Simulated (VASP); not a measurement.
# GaNi (P4/mmm) in VASP: single point with r2SCAN

Aim: the single point of GaNi with r2SCAN.

Program: VASP 6.6.1. These are calculated values, not measurements. Logs are shortened: lines on timing, memory, paths and dates and some standing lists are left out, and cuts for length are marked.

## Step 1: The cell of the first run

It takes space group P4/mmm (No. 123, tetragonal). The conventional cell has a = 2.814 Å, b = 2.814 Å, c = 2.958 Å, α = 90.00°, β = 90.00°, γ = 90.00°. Ga (site symmetry 4/mmm) has 8 Ni at 2.48 Å and 6 Ga at 2.81 to 2.96 Å within 3.3 Å. Within 3.3 Å of Ni (site symmetry 4/mmm) lie 8 Ga at 2.48 Å and 6 Ni at 2.81 to 2.96 Å.

## Step 2: Single point, r2SCAN (strain -0.025 along x and y, +0.025 along z)

POSCAR reads:

```
GaNi
1.0
    2.8138500000      0.0000000000      0.0000000000
    0.0000000000      2.8138500000      0.0000000000
    0.0000000000      0.0000000000      2.9581500000
Ga Ni
1 1
Direct
    0.0000000000      0.0000000000      0.0000000000
    0.5000000000      0.5000000000      0.5000000000
```

INCAR.step1 reads:

```
PREC = Accurate
ENCUT = 520
ISMEAR = 0
SIGMA = 0.15
LREAL = False
LASPH = True
NELM = 80
NBANDS = 18
GGA = PE
ALGO = Normal
EDIFF = 1E-4
LWAVE = True
LCHARG = False
```

INCAR.step2 reads:

```
PREC = Accurate
ENCUT = 520
EDIFF = 1E-6
ISMEAR = 0
SIGMA = 0.15
LREAL = False
LASPH = True
NELM = 80
ALGO = Normal
ISIF = 2
LWAVE = False
LCHARG = True
METAGGA = R2SCAN
LMIXTAU = True
LELF = True
LVHAR = True
NBANDS = 18
ISTART = 1
```

KPOINTS reads:

```
regular mesh
0
Gamma
  16 16 16
```

Potentials or basis: VASP PAW PBE potentials, release 64 (Ga_d, Ni).

Started as:

```bash
$ cat potpaw_PBE.64/Ga_d/POTCAR potpaw_PBE.64/Ni/POTCAR > POTCAR
$ cp INCAR.step1 INCAR
$ mpirun -np 1 vasp_std > vasp.out
$ cp INCAR.step2 INCAR
$ mpirun -np 1 vasp_std > vasp.out
```

OUTCAR:

```text
PREC = Accurate
   ENCUT = 520
   EDIFF = 1E-6
   ISMEAR = 0
   LREAL = False
   LASPH = True
   NELM = 80
   ISIF = 2
   METAGGA = R2SCAN
   ISTART = 1

 ion  position               nearest neighbor table
   1  0.000  0.000  0.000-   2 2.48   2 2.48   2 2.48   2 2.48   2 2.48   2 2.48   2 2.48   2 2.48

   2  0.500  0.500  0.500-   1 2.48   1 2.48   1 2.48   1 2.48   1 2.48   1 2.48   1 2.48   1 2.48

  LATTYP: Found a simple tetragonal cell.
 ALAT       =     2.8138500000
 C/A-ratio  =     1.0512820513

  Lattice vectors:

 A1 = (   2.8138500000,   0.0000000000,   0.0000000000)
 A2 = (   0.0000000000,   2.8138500000,   0.0000000000)
 A3 = (   0.0000000000,   0.0000000000,   2.9581500000)

Analysis of symmetry for initial positions (statically):
=====================================================================
 Subroutine PRICEL returns:
 Original cell was already a primitive cell.

 Routine SETGRP: Setting up the symmetry group for a
 simple tetragonal supercell.

 Subroutine GETGRP returns: Found 16 space group operations
 (whereof 16 operations were pure point group operations)
 out of a pool of 16 trial point group operations.

The static configuration has the point symmetry D_4h.

Analysis of symmetry for dynamics (positions and initial velocities):
=====================================================================
 Subroutine PRICEL returns:
 Original cell was already a primitive cell.

 Routine SETGRP: Setting up the symmetry group for a
 simple tetragonal supercell.

 Subroutine GETGRP returns: Found 16 space group operations
 (whereof 16 operations were pure point group operations)
 out of a pool of 16 trial point group operations.

The dynamic configuration has the point symmetry D_4h.

 Subroutine INISYM returns: Found 16 space group operations
 (whereof 16 operations are pure point group operations),
 and found     1 'primitive' translations

----------------------------------------------------------------------------------------

                                     Primitive cell

  volume of cell :      23.4219

  direct lattice vectors                    reciprocal lattice vectors
     2.813850000  0.000000000  0.000000000     0.355384971  0.000000000  0.000000000
     0.000000000  2.813850000  0.000000000     0.000000000  0.355384971  0.000000000
     0.000000000  0.000000000  2.958150000     0.000000000  0.000000000  0.338049119

  length of vectors
     2.813850000  2.813850000  2.958150000     0.355384971  0.355384971  0.338049119

  position of ions in fractional coordinates (direct lattice)
     0.000000000  0.000000000  0.000000000
     0.500000000  0.500000000  0.500000000

  ion indices of the primitive-cell ions
   primitive index   ion index
                 1           1
                 2           2

----------------------------------------------------------------------------------------

 KPOINTS: regular mesh

Automatic generation of k-mesh.
 Grid dimensions read from file:
 generate k-points for:   16   16   16

 Generating k-lattice:

  Cartesian coordinates                     Fractional coordinates (reciprocal lattice)
     0.022211561  0.000000000  0.000000000     0.062500000  0.000000000  0.000000000
     0.000000000  0.022211561  0.000000000     0.000000000  0.062500000  0.000000000
     0.000000000  0.000000000  0.021128070     0.000000000  0.000000000  0.062500000

  Length of vectors
     0.022211561  0.022211561  0.021128070

  Shift w.r.t. Gamma in fractional coordinates (k-lattice)
     0.000000000  0.000000000  0.000000000

 Subroutine IBZKPT returns following result:
 ===========================================

 Found    405 irreducible k-points:

 Following reciprocal coordinates:
            Coordinates               Weight
  0.000000  0.000000  0.000000      1.000000
  0.062500  0.000000  0.000000      4.000000
  0.125000  0.000000  0.000000      4.000000
  0.187500  0.000000  0.000000      4.000000
  0.250000  0.000000  0.000000      4.000000
  0.312500  0.000000  0.000000      4.000000
[... 16 lines left out ...]
  0.437500  0.125000  0.000000      8.000000
  0.500000  0.125000  0.000000      4.000000
 [... further k-points ...]
   k-points           NKPTS =    405   k-points in BZ     NKDIM =    405   number of bands    NBANDS=     18
   number of dos      NEDOS =    301   number of ions     NIONS =      2
   total plane-waves  NPLWV =  13824
   dimension x,y,z NGX =    24 NGY =   24 NGZ =   24
   dimension x,y,z NGXF=    48 NGYF=   48 NGZF=   48
   ions per type =               1   1
   NGX,Y,Z   is equivalent  to a cutoff of  14.18, 14.18, 13.49 a.u.
   NGXF,Y,Z  is equivalent  to a cutoff of  28.36, 28.36, 26.98 a.u.
 SYSTEM =  unknown system
   PREC   = accura    normal or accurate (medium, high low for compatibility)
   ISTART =      1    job   : 0-new  1-cont  2-samecut
   ICHARG =      0    charge: 1-file 2-atom 10-const
   ISPIN  =      1    spin polarized calculation?
   LNONCOLLINEAR =      F non collinear calculations
   LSORBIT =      F    spin-orbit coupling
   LASPH  =      T    aspherical Exc in radial PAW
   ENCUT  =  520.0 eV  38.22 Ry    6.18 a.u.   5.23  5.23  5.50*2*pi/ulx,y,z
   NELM   =     80;   NELMIN=  2; NELMDL=  0     # of ELM steps
   EDIFF  = 0.1E-05   stopping-criterion for ELM
   LREAL  =      F    real-space projection
   EDIFFG = 0.1E-04   stopping-criterion for IOM
   NSW    =      0    number of steps for IOM
   IBRION =     -1    ionic relax: 0-MD 1-quasi-New 2-CG
   NFREE  =      0    steps in history (QN), initial steepest desc. (CG)
   ISIF   =      2    stress and relaxation
   ISYM   =      2    0-nonsym 1-usesym 2-fastsym
   POTIM  = 0.5000    time-step for ionic-motion
   TEBEG  =    0.0;   TEEND  =   0.0 temperature during run
   PSTRESS=    0.0 pullay stress
   NELECT =      23.0000    total number of electrons
   NUPDOWN=      -1.0000    fix difference up-down
   EMIN   =  10.00;   EMAX   =-10.00  energy-range for DOS
   EFERMI =   0.00;   METHOD = LEGACY
   ISMEAR =     0;   SIGMA  =   0.15  broadening in eV -4-tet -1-fermi 0-gaus
   EFERMI_NEDOS =   21; number of points for ismear=-14 and -15
   IALGO  =     38    algorithm
   IMIX   =      4    mixing-type and parameters
     AMIX     =   0.40;   BMIX     =  1.00
     AMIX_MAG =   1.60;   BMIX_MAG =  1.00
  volume/ion in A,a.u.               =      11.71        79.03
  Fermi-wavevector in a.u.,A,eV,Ry     =   1.627209  3.074980 36.025644  2.647810
  Thomas-Fermi vector in A             =   2.720042
   LORBIT       =      0    0 simple, 1 ext, 2 COOP (PROOUT), +10 PAW based schemes
   METAGGA = R2SCAN    functional components
   LHFCALC =     F    Hartree Fock is set to
   AEXX    =    0.0000 exact exchange contribution
   IVDW    =     0    specifies the selected vdW correction
   LEPSILON=     F    determine dielectric tensor
   LRPA    =     F    only Hartree local field effects (RPA)
 non-spin polarized calculation
 Gauss-broadening in eV      SIGMA  =   0.15
  energy-cutoff  :      520.00
  volume of cell :       23.42
 maximum number of plane-waves:       647
 NGX is ok and might be reduce to    24
   NGX = 11   NGY = 11   NGZ = 11

 number of electron      22.9999982 magnetization

 Free energy of the ion-electron system (eV)
  ---------------------------------------------------
  ext. energy  EPLUGINS =         0.00000000
  ---------------------------------------------------
  free energy    TOTEN  =       -24.13661732 eV

  energy without entropy =      -24.12832535  energy(sigma->0) =      -24.13247134

 E-fermi :   9.6775     XC(G=0): -14.6039

 val. band max:        9.6698252638   @ k =   0.3750   0.1250   0.2500
 cond. band min:       9.6806538576   @ k =   0.0000   0.0000   0.2500
 fundamental gap:      0.0108285938
 Fermi energy:         9.6775368066

 k-point     1 :       0.0000    0.0000    0.0000
  band No.  band energies     occupation
      1      -6.2341      2.00000
      2      -6.1847      2.00000
      3      -5.8313      2.00000
      4      -5.8313      2.00000
      5      -5.8049      2.00000
      6      -3.3253      2.00000
[... 10 lines left out ...]
     17      23.0651      0.00000
     18      33.0074      0.00000

 k-point     2 :       0.0625    0.0000    0.0000
  band No.  band energies     occupation
      1      -6.2249      2.00000
      2      -6.1788      2.00000
      3      -5.8365      2.00000
      4      -5.8303      2.00000
      5      -5.8097      2.00000
      6      -3.2449      2.00000
[... 10 lines left out ...]
     17      23.5832      0.00000
     18      32.5607      0.00000

 k-point     3 :       0.1250    0.0000    0.0000
  band No.  band energies     occupation
      1      -6.2049      2.00000
      2      -6.1566      2.00000
      3      -5.8512      2.00000
      4      -5.8273      2.00000
      5      -5.8233      2.00000
      6      -3.0031      2.00000
[... 10 lines left out ...]
     17      25.2616      0.00000
     18      31.0482      0.00000

 k-point     4 :       0.1875    0.0000    0.0000
  band No.  band energies     occupation
      1      -6.1867      2.00000
      2      -6.1133      2.00000
      3      -5.8731      2.00000
      4      -5.8436      2.00000
      5      -5.8229      2.00000
      6      -2.5990      2.00000
[... 375 lines left out ...]
      4      -5.9367      2.00000
      5      -5.8330      2.00000
      6      -0.1472      2.00000
[... 10 lines left out ...]
     17      24.1609      0.00000
     18      25.8033      0.00000

 k-point    23 :       0.4375    0.1250    0.0000
  band No.  band energies     occupation
      1      -6.0996      2.00000
      2      -5.9687      2.00000
      3      -5.9616      2.00000
      4      -5.9056      2.00000
      5      -5.8308      2.00000
      6       0.8166      2.00000
[... 10 lines left out ...]
     17      22.7100      0.00000
     18      25.0085      0.00000

 k-point    24 :       0.5000    0.1250    0.0000
  band No.  band energies     occupation
      1      -6.0972      2.00000
      2      -5.9743      2.00000
      3      -5.9668      2.00000
      4      -5.8948      2.00000
      5      -5.8300      2.00000
      6       1.5560      2.00000
[... 10 lines left out ...]
     17      22.1107      0.00000
     18      24.6623      0.00000

 [... further k-points ...]

------------------------ aborting loop because EDIFF is reached ----------------------------------------

  FORCE on cell =-STRESS in cart. coord.  units (eV):
  Direction    XX          YY          ZZ          XY          YZ          ZX
  --------------------------------------------------------------------------------------
  -------------------------------------------------------------------------------------
  Total        0.6027325      0.6027325      0.3417802      0.0000000     -0.0000000      0.0000000
  in kB       41.2299783     41.2299783     23.3795069      0.0000000     -0.0000000      0.0000000
  external PRESSURE =      35.2798212 kB  Pullay stress =       0.0000000 kB

 VOLUME and BASIS-vectors are now :
 -----------------------------------------------------------------------------
  energy-cutoff  :      520.00
  volume of cell :       23.42
      direct lattice vectors                 reciprocal lattice vectors
     2.813850000  0.000000000  0.000000000     0.355384971  0.000000000  0.000000000
     0.000000000  2.813850000  0.000000000     0.000000000  0.355384971  0.000000000
     0.000000000  0.000000000  2.958150000     0.000000000  0.000000000  0.338049119

 POSITION                                       TOTAL-FORCE (eV/Angst)
 -----------------------------------------------------------------------------------
      0.00000      0.00000      0.00000         0.000000      0.000000      0.000000
      1.40692      1.40692      1.47907         0.000000      0.000000      0.000000
 -----------------------------------------------------------------------------------
    total drift:                                0.000000      0.000000     -0.000000

  FREE ENERGIE OF THE ION-ELECTRON SYSTEM (eV)
  ---------------------------------------------------
  free  energy   TOTEN  =       -24.1366173234 eV

  energy  without entropy=      -24.1283253536  energy(sigma->0) =      -24.13247134
```

It took 2.9 min on 1 thread of Intel Xeon 6975P-C (Granite Rapids), shared host; peak memory 0.29 GiB.

What came out:

| Quantity | Value |
| --- | --- |
| Free energy | -24.1366 eV |
| Pressure | 3.5 GPa |
| Band gap on the k mesh | zero (an odd number of electrons rules out a gap without spin polarisation) |

Levels at points of the mesh, in eV from the Fermi level:
```
           k point  band 10  band 11  band 12  band 13  band 14  band 15
(0.00, 0.00, 0.00)    -1.53    -1.43     4.10     5.99     5.99    10.25
(0.50, 0.00, 0.00)    -2.30    -1.52    -0.54    10.19    11.70    11.72
(0.50, 0.50, 0.00)    -2.05    -2.05    -0.94     1.91     2.93    11.62
(0.00, 0.00, 0.50)    -2.30    -1.44    -0.95    11.18    11.18    12.26
(0.50, 0.00, 0.50)    -1.92    -1.85    -1.10     1.60     2.43    12.92
(0.50, 0.50, 0.50)    -0.92     1.12     3.63     3.63     3.66     4.11
```

Caveat: the cell differs from its parent crystal (strain -0.025 along x and y, +0.025 along z); the cell stands under pressure; the PAW data sets were made with another functional, which shifts forces and pressure a little.
